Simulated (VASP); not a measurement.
# Bi₂Te₃: convergence, relaxation with set parts of the cell free

Bi₂Te₃, sheet, 5 atoms in the cell. PBE, constrained relaxation; PAW potentials Te, Bi_d (PBE set). VASP 6.6.1.

Wanted: in-plane lengths a, b within 0.2 %.

The series start from Vacuum (Å): 12; Cutoff ENCUT (eV): 350; k mesh: 5 × 5 × 1; EDIFFG: -0.01. Each series keeps the choices made before it, and each single choice may use up half of a tolerance. Times cover all steps of a run.

## Vacuum (Å)

| Vacuum (Å) | In-plane lengths a, b, largest deviation against the largest value | Time (s) |
|---|---|---|
| 8 | 0.035 % | 162 |
| 12 | 0.053 % | 280 |
| 16 | 0.0084 % | 311 |
| 20 (reference) | 0 % | 359 |

Chosen: 8, the loosest value from which every tighter one stays within half of the tolerance.

## Cutoff ENCUT (eV)

| Cutoff ENCUT (eV) | In-plane lengths a, b, largest deviation against the largest value | Time (s) |
|---|---|---|
| 200 | 7.2 % | 214 |
| 250 | 0.17 % | 120 |
| 300 | 0.37 % | 193 |
| 350 | 0.29 % | 162 |
| 400 | 0.047 % | 253 |
| 450 (reference) | 0 % | 238 |

Chosen: 400.

## k mesh

| k mesh | In-plane lengths a, b, largest deviation against the largest value | Time (s) |
|---|---|---|
| 3 × 3 × 1 | 0.6 % | 157 |
| 4 × 4 × 1 | 0.026 % | 185 |
| 5 × 5 × 1 | 0.14 % | 253 |
| 6 × 6 × 1 | 0.09 % | 309 |
| 8 × 8 × 1 (reference) | 0 % | 525 |

Chosen: 6 × 6 × 1.

## EDIFFG

| EDIFFG | In-plane lengths a, b, largest deviation against the largest value | Time (s) |
|---|---|---|
| -0.05 | 0.27 % | 194 |
| -0.02 | 0.076 % | 266 |
| -0.01 | 0.025 % | 309 |
| -0.005 (reference) | 0 % | 396 |

Chosen: -0.02.

## All choices together

| Input | In-plane lengths a, b, largest deviation against the largest value | Time (s) |
|---|---|---|
| cell relaxed without constraints, so the vacuum is free to shrink (naive) | no result | 1570 |
| chosen settings | 0.15 % | 266 |
| reference settings throughout | 0 % | 1597 |

The tolerance is met.

Values of the reference run: In-plane lengths a, b: 4.43, 4.429 Å.

## The input

INCAR.step1:
```
SYSTEM = Bi2Te3
ALGO     = Normal         ! electronic algorithm
EDIFF    = 1E-7           ! SCF threshold, eV
EDIFFG   = -0.02          ! ionic threshold
ENCUT    = 400            ! plane-wave cutoff, eV
IBRION   = 2              ! ionic algorithm
ISIF     = 3              ! what is computed and relaxed
ISMEAR   = 0              ! smearing method
ISYM     = 0            
KPAR     = 2            
LASPH    = .True.         ! aspherical terms in the spheres
LATTICE_CONSTRAINTS= .TRUE. .TRUE. .FALSE.
LCHARG   = .False.        ! write CHGCAR
LREAL    = .False.        ! projectors in reciprocal space
LWAVE    = .False.        ! write WAVECAR
NELM     = 100            ! most SCF steps
NSW      = 50             ! ionic steps
POTIM    = 0.5            ! step
PREC     = Accurate       ! precision mode
SIGMA    = 0.05           ! smearing width, eV
```

INCAR.step3, as INCAR.step1 but for:
```
- EDIFFG = -0.02
- IBRION = 2
- ISIF = 3
- LATTICE_CONSTRAINTS = .TRUE. .TRUE. .FALSE.
- NSW = 50
- POTIM = 0.5
+ ISIF = 2
+ NSW = 0
```

KPOINTS:
```
Automatic mesh
0
Gamma
  6 6 1
  0 0 0
```

POSCAR.step1:
```
Bi2Te3
1.0
    4.4737200000      0.0000000000      0.0000000000
    2.2368600000      3.8743550000      0.0000000000
    0.0000000000      0.0000000000     15.5549830000
Te Bi
3 2
Direct
    0.0026830000      0.0023520000      0.5001332500
    0.3270810000      0.3361950000      0.7430914700
    0.6654340000      0.6675570000      0.2573961000
    0.3381570000      0.3308630000      0.3697469600
    0.6666450000      0.6630330000      0.6296322300
```

POSCAR.step3:
```
Bi2Te3
1.0
    4.4269338139     -0.0038105166      0.0000000000
    2.2101673645      3.8305231265      0.0000000000
    0.0000000000      0.0000000000     15.5549830000
Te Bi
3 2
Direct
    0.9994910693      0.9999437894      0.4999953777
    0.3324076496      0.3330934490      0.7429611029
    0.6686969437      0.6664369555      0.2570008454
    0.3344203312      0.3333402486      0.3678348776
    0.6649840062      0.6671855575      0.6322078064
```

Commands (each step's output is kept before the next begins):
```
cat potpaw_PBE.64/Te/POTCAR potpaw_PBE.64/Bi_d/POTCAR > POTCAR
cp INCAR.step1 INCAR
cp POSCAR.step1 POSCAR
mpirun -np 4 vasp_std > vasp.out
cp CONTCAR POSCAR
mpirun -np 4 vasp_std > vasp.out
cp CONTCAR POSCAR
cp INCAR.step3 INCAR
cp POSCAR.step3 POSCAR
mpirun -np 4 vasp_std > vasp.out
```

The chosen input took VASP 6.6.1 266 s on 4 cores (Intel Xeon Platinum 8375C @ 2.90GHz (Ice Lake)), a shared host.
